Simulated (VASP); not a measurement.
# BaCoSO (Cmcm) in VASP: single point with LDA

Aim: the single point of BaCoSO with LDA.

Everything below comes from runs of VASP 6.6.1. Logs are shortened: lines on timing, memory, paths and dates and some standing lists are left out, and cuts for length are marked.

**1. The cell of the first run**

The structure is orthorhombic, space group Cmcm (No. 63). Conventional cell: a = 4.035 Å, b = 12.914 Å, c = 5.932 Å, α = 90.00°, β = 90.00°, γ = 90.00°. Ba (site symmetry m2m) has 4 O at 2.90 Å and 4 S at 3.13 to 3.24 Å and 7 Co at 3.36 to 3.77 Å within 3.8 Å. Co (site symmetry m2m) has 2 O at 1.92 Å and 2 S at 2.37 Å within 2.5 Å. S (site symmetry m2m) has 2 Co at 2.37 Å within 3.1 Å. O (site symmetry 2/m) has 2 Co at 1.92 Å within 2.5 Å.

**2. Single point, LDA, collinear spin, antiferromagnetic start**

The input, INCAR:

```
PREC = Accurate ; ENCUT = 520
EDIFF = 1E-7 ; ISMEAR = -1
SIGMA = 0.05 ; LREAL = Auto
LASPH = T ; NELM = 150
ALGO = Normal ; ISIF = 2
LWAVE = F ; LCHARG = T
ISPIN = 2 ; MAGMOM = 0 0 0 0 1.9 -1.9 -1.9 1.9 0 0 0 0 0 0 0 0
LORBIT = 11 ; LMAXMIX = 4
GGA = CA ; LVHAR = T
NBANDS = 80 ; KPAR = 4
```

The input, KPOINTS:

```
Automatic mesh
0
Gamma
  3 6 4
```

The input, POSCAR:

```
BaCoSO
1.0
    4.0354200000    -12.9137940000      0.0000000000
    4.0354200000      0.0000000000      0.0000000000
    0.0000000000      0.0000000000      5.9323622400
Ba Co S O
4 4 4 4
Direct
    0.1136220000      0.3863780000      0.2500000000
    0.6136220000      0.3863780000      0.2500000000
    0.8863780000      0.6136220000      0.7500000000
    0.3863780000      0.6136220000      0.7500000000
    0.4056390000      0.0943610000      0.2500000000
    0.9056390000      0.0943610000      0.2500000000
    0.5943610000      0.9056390000      0.7500000000
    0.0943610000      0.9056390000      0.7500000000
    0.8095670000      0.6904330000      0.2500000000
    0.3095670000      0.6904330000      0.2500000000
    0.1904330000      0.3095670000      0.7500000000
    0.6904330000      0.3095670000      0.7500000000
    0.0000000000      0.0000000000      0.5000000000
    0.5000000000      0.0000000000      0.5000000000
    0.0000000000      0.0000000000      0.0000000000
    0.5000000000      0.0000000000      0.0000000000
```

Potentials or basis: VASP PAW LDA potentials, release 64 (Ba_sv, Co, S, O).

Run with:

```bash
> cat potpaw_LDA.64/Ba_sv/POTCAR potpaw_LDA.64/Co/POTCAR potpaw_LDA.64/S/POTCAR potpaw_LDA.64/O/POTCAR > POTCAR
> mpirun -np 4 vasp_std > vasp.out
```

OUTCAR:

```text
PREC = Accurate
   ENCUT = 520
   EDIFF = 1E-7
   ISMEAR = -1
   LREAL = Auto
   LASPH = T
   NELM = 150
   ISIF = 2
   ISPIN = 2
   LORBIT = 11
   GGA = CA

 ion  position               nearest neighbor table
   1  0.114  0.386  0.250-  13 2.90  15 2.90  13 2.90  15 2.90  11 3.13  11 3.13  10 3.24  10 3.24
                             6 3.36   6 3.36   8 3.60   8 3.60   8 3.60   8 3.60   5 3.77   3 4.17
   2  0.614  0.386  0.250-  14 2.90  16 2.90  14 2.90  16 2.90  12 3.13  12 3.13   9 3.24   9 3.24
                             5 3.36   5 3.36   7 3.60   7 3.60   7 3.60   7 3.60   6 3.77   4 4.17
   3  0.886  0.614  0.750-  13 2.90  15 2.90  13 2.90  15 2.90   9 3.13   9 3.13  12 3.24  12 3.24
                             8 3.36   8 3.36   6 3.60   6 3.60   6 3.60   6 3.60   7 3.77   1 4.17
   4  0.386  0.614  0.750-  14 2.90  16 2.90  14 2.90  16 2.90  10 3.13  10 3.13  11 3.24  11 3.24
                             7 3.36   7 3.36   5 3.60   5 3.60   5 3.60   5 3.60   8 3.77   2 4.17
   5  0.406  0.094  0.250-  14 1.92  16 1.92  10 2.37  10 2.37   2 3.36   2 3.36   4 3.60   4 3.60
                             4 3.60   4 3.60   1 3.77
   6  0.906  0.094  0.250-  13 1.92  15 1.92   9 2.37   9 2.37   1 3.36   1 3.36   3 3.60   3 3.60
                             3 3.60   3 3.60   2 3.77
   7  0.594  0.906  0.750-  14 1.92  16 1.92  12 2.37  12 2.37   4 3.36   4 3.36   2 3.60   2 3.60
                             2 3.60   2 3.60   3 3.77
   8  0.094  0.906  0.750-  13 1.92  15 1.92  11 2.37  11 2.37   3 3.36   3 3.36   1 3.60   1 3.60
                             1 3.60   1 3.60   4 3.77
   9  0.810  0.690  0.250-   6 2.37   6 2.37   3 3.13   3 3.13   2 3.24   2 3.24
  10  0.310  0.690  0.250-   5 2.37   5 2.37   4 3.13   4 3.13   1 3.24   1 3.24
  11  0.190  0.310  0.750-   8 2.37   8 2.37   1 3.13   1 3.13   4 3.24   4 3.24
  12  0.690  0.310  0.750-   7 2.37   7 2.37   2 3.13   2 3.13   3 3.24   3 3.24
  13  0.000  0.000  0.500-   6 1.92   8 1.92   3 2.90   3 2.90   1 2.90   1 2.90
  14  0.500  0.000  0.500-   5 1.92   7 1.92   4 2.90   4 2.90   2 2.90   2 2.90
  15  0.000  0.000  0.000-   6 1.92   8 1.92   3 2.90   3 2.90   1 2.90   1 2.90
  16  0.500  0.000  0.000-   5 1.92   7 1.92   4 2.90   4 2.90   2 2.90   2 2.90

  LATTYP: Found a simple orthorhombic cell.
 ALAT       =     4.0354200000
 B/A-ratio  =     1.4700730630
 C/A-ratio  =     3.2001115126

  Lattice vectors:

 A1 = (   4.0354200000,   0.0000000000,   0.0000000000)
 A2 = (   0.0000000000,   0.0000000000,   5.9323622400)
 A3 = (   0.0000000000, -12.9137940000,   0.0000000000)

Analysis of symmetry for initial positions (statically):
=====================================================================
 Subroutine PRICEL returns following result:

  LATTYP: Found a base centered orthorhombic cell.
 ALAT       =     4.0354200000
 B/A-ratio  =     3.2001115126
 C/A-ratio  =     1.4700730630
[... 12 lines left out ...]
 Subroutine GETGRP returns: Found  8 space group operations
[... 220 lines left out ...]

 val. band max:        4.2899200251   @ k =   0.0000   0.5000   0.5000
 cond. band min:       4.3019094899   @ k =   0.0000   0.5000   0.0000
 fundamental gap:      0.0119894648
 Fermi energy:         4.2907763672

 spin component 1

 k-point     1 :       0.0000    0.0000    0.0000
  band No.  band energies     occupation
      1     -22.9402      1.00000
      2     -22.9289      1.00000
      3     -22.8890      1.00000
      4     -22.8783      1.00000
      5     -13.9537      1.00000
      6     -13.9478      1.00000
[... 1837 lines left out ...]
     73       8.5244      0.00000
     74       8.5244      0.00000
 Fermi energy:         4.2907763672

 spin component 2

 k-point     1 :       0.0000    0.0000    0.0000
  band No.  band energies     occupation
      1     -22.9402      1.00000
      2     -22.9289      1.00000
      3     -22.8890      1.00000
      4     -22.8783      1.00000
      5     -13.9537      1.00000
      6     -13.9478      1.00000
[... 1837 lines left out ...]
     73       8.5244      0.00000
     74       8.5244      0.00000
 [bands above 74 left out]

------------------------ aborting loop because EDIFF is reached ----------------------------------------

  FORCE on cell =-STRESS in cart. coord.  units (eV):
  Direction    XX          YY          ZZ          XY          YZ          ZX
  --------------------------------------------------------------------------------------
  -------------------------------------------------------------------------------------
  Total      -20.1590502    -18.6434620     -8.0545898      0.0000000     -0.0000000      0.0000000
  in kB     -104.4745216    -96.6199673    -41.7430089      0.0000000     -0.0000000      0.0000000
  external PRESSURE =     -80.9458326 kB  Pullay stress =       0.0000000 kB

 VOLUME and BASIS-vectors are now :
 -----------------------------------------------------------------------------
  energy-cutoff  :      520.00
  volume of cell :      309.15
      direct lattice vectors                 reciprocal lattice vectors
     4.035420000-12.913794000  0.000000000     0.000000000 -0.077436577  0.000000000
     4.035420000  0.000000000  0.000000000     0.247805681  0.077436577  0.000000000
     0.000000000  0.000000000  5.932362240     0.000000000  0.000000000  0.168566915

 POSITION                                       TOTAL-FORCE (eV/Angst)
 -----------------------------------------------------------------------------------
      2.01771     -1.46729      1.48309        -0.000000      0.135932     -0.000000
      4.03542     -7.92419      1.48309        -0.000000      0.135932     -0.000000
      6.05313    -11.44650      4.44927         0.000000     -0.135932     -0.000000
      4.03542     -4.98961      4.44927         0.000000     -0.135932     -0.000000
      2.01771     -5.23834      1.48309         0.000000     -0.197639     -0.000000
      4.03542    -11.69524      1.48309         0.000000     -0.197639     -0.000000
[... 8 lines left out ...]
      0.00000      0.00000      0.00000         0.000000      0.000000     -0.000000
      2.01771     -6.45690      0.00000         0.000000      0.000000     -0.000000
 -----------------------------------------------------------------------------------
    total drift:                                0.000000     -0.000000     -0.000000

  FREE ENERGIE OF THE ION-ELECTRON SYSTEM (eV)
  ---------------------------------------------------
  free  energy   TOTEN  =      -105.9469608834 eV

  energy  without entropy=     -105.8453789373  energy(sigma->0) =     -105.89616991

 total charge

# of ion       s       p       d       tot
------------------------------------------
    1        2.002   5.602   0.310   7.914
    2        2.002   5.602   0.310   7.914
    3        2.002   5.602   0.310   7.914
    4        2.002   5.602   0.310   7.914
    5        0.371   0.434   7.255   8.061
    6        0.371   0.434   7.255   8.061
[... 8 lines left out ...]
   15        1.547   3.370   0.000   4.917
   16        1.547   3.370   0.000   4.917
--------------------------------------------------
tot         20.971  47.108  30.261  98.339

 magnetization (x)

# of ion       s       p       d       tot
------------------------------------------
    1        0.001   0.001   0.003   0.006
    2       -0.001  -0.001  -0.003  -0.006
    3       -0.001  -0.001  -0.003  -0.006
    4        0.001   0.001   0.003   0.006
    5        0.003   0.032   1.909   1.944
    6       -0.003  -0.032  -1.909  -1.944
[... 8 lines left out ...]
   15        0.000   0.000   0.000   0.000
   16        0.000   0.000   0.000   0.000
--------------------------------------------------
tot          0.000   0.000   0.000   0.000
```

It took 9.6 min on 4 MPI ranks of AMD EPYC 9R45 (Zen 5), shared host; peak memory 0.85 GiB.

Results:

```
Free energy                                           : -105.9470 eV
Pressure                                              : -8.1 GPa
Largest force                                         : 0.939 eV/Å
Band gap on the k mesh                                : zero (filled and empty bands overlap)
Net moment                                            : 0.00 μB per cell
Site moments                                          : Ba +0.01, -0.01; Co +1.94, -1.94; S -0.13, +0.13; O +0.00 μB
Valence electrons inside the program's atomic spheres : Ba 7.91; Co 8.06; S 3.69; O 4.92
```

Forces on the atoms (eV/Å):
```
Ba   0.000  0.136  0.000
Ba   0.000  0.136  0.000
Ba   0.000 -0.136  0.000
Ba   0.000 -0.136  0.000
Co   0.000 -0.198  0.000
Co   0.000 -0.198  0.000
Co   0.000  0.198  0.000
Co   0.000  0.198  0.000
S    0.000 -0.939  0.000
S    0.000 -0.939  0.000
S    0.000  0.939  0.000
S    0.000  0.939  0.000
O    0.000  0.000  0.000
O    0.000  0.000  0.000
O    0.000  0.000  0.000
O    0.000  0.000  0.000
```

Levels at points of the mesh, in eV from the Fermi level:
Spin up:
```csv
k point,band 58,band 59,band 60,band 61,band 62,band 63,band 64,band 65,band 66,band 67
"(0.00, 0.00, 0.00)",-0.42,-0.36,-0.31,-0.29,-0.17,0.53,0.71,0.73,1.04,1.07
"(0.00, 0.50, 0.00)",-1.07,-0.53,-0.53,-0.13,-0.13,0.01,0.01,0.40,0.40,0.59
"(0.00, 0.00, 0.50)",-0.81,-0.24,-0.24,-0.07,-0.07,0.39,0.39,0.79,0.79,0.89
"(0.00, 0.50, 0.50)",-1.08,-0.45,-0.45,-0.13,-0.13,0.00,0.00,0.12,0.12,0.26
```
Spin down:
```
           k point  band 60  band 61  band 62  band 63  band 64  band 65
(0.00, 0.00, 0.00)    -0.31    -0.29    -0.17     0.53     0.71     0.73
(0.00, 0.50, 0.00)    -0.53    -0.13    -0.13     0.01     0.01     0.40
(0.00, 0.00, 0.50)    -0.24    -0.07    -0.07     0.39     0.39     0.79
(0.00, 0.50, 0.50)    -0.45    -0.13    -0.13     0.00     0.00     0.12
```

Caveat: spin-orbit coupling is left out, which moves the levels of the heavy elements; semilocal functionals often make such compounds metallic where correlation or magnetic order opens a gap, which also shifts bond lengths. With open d or f shells a metallic result of LDA can be an artefact of self-interaction; +U or a hybrid may open a gap.
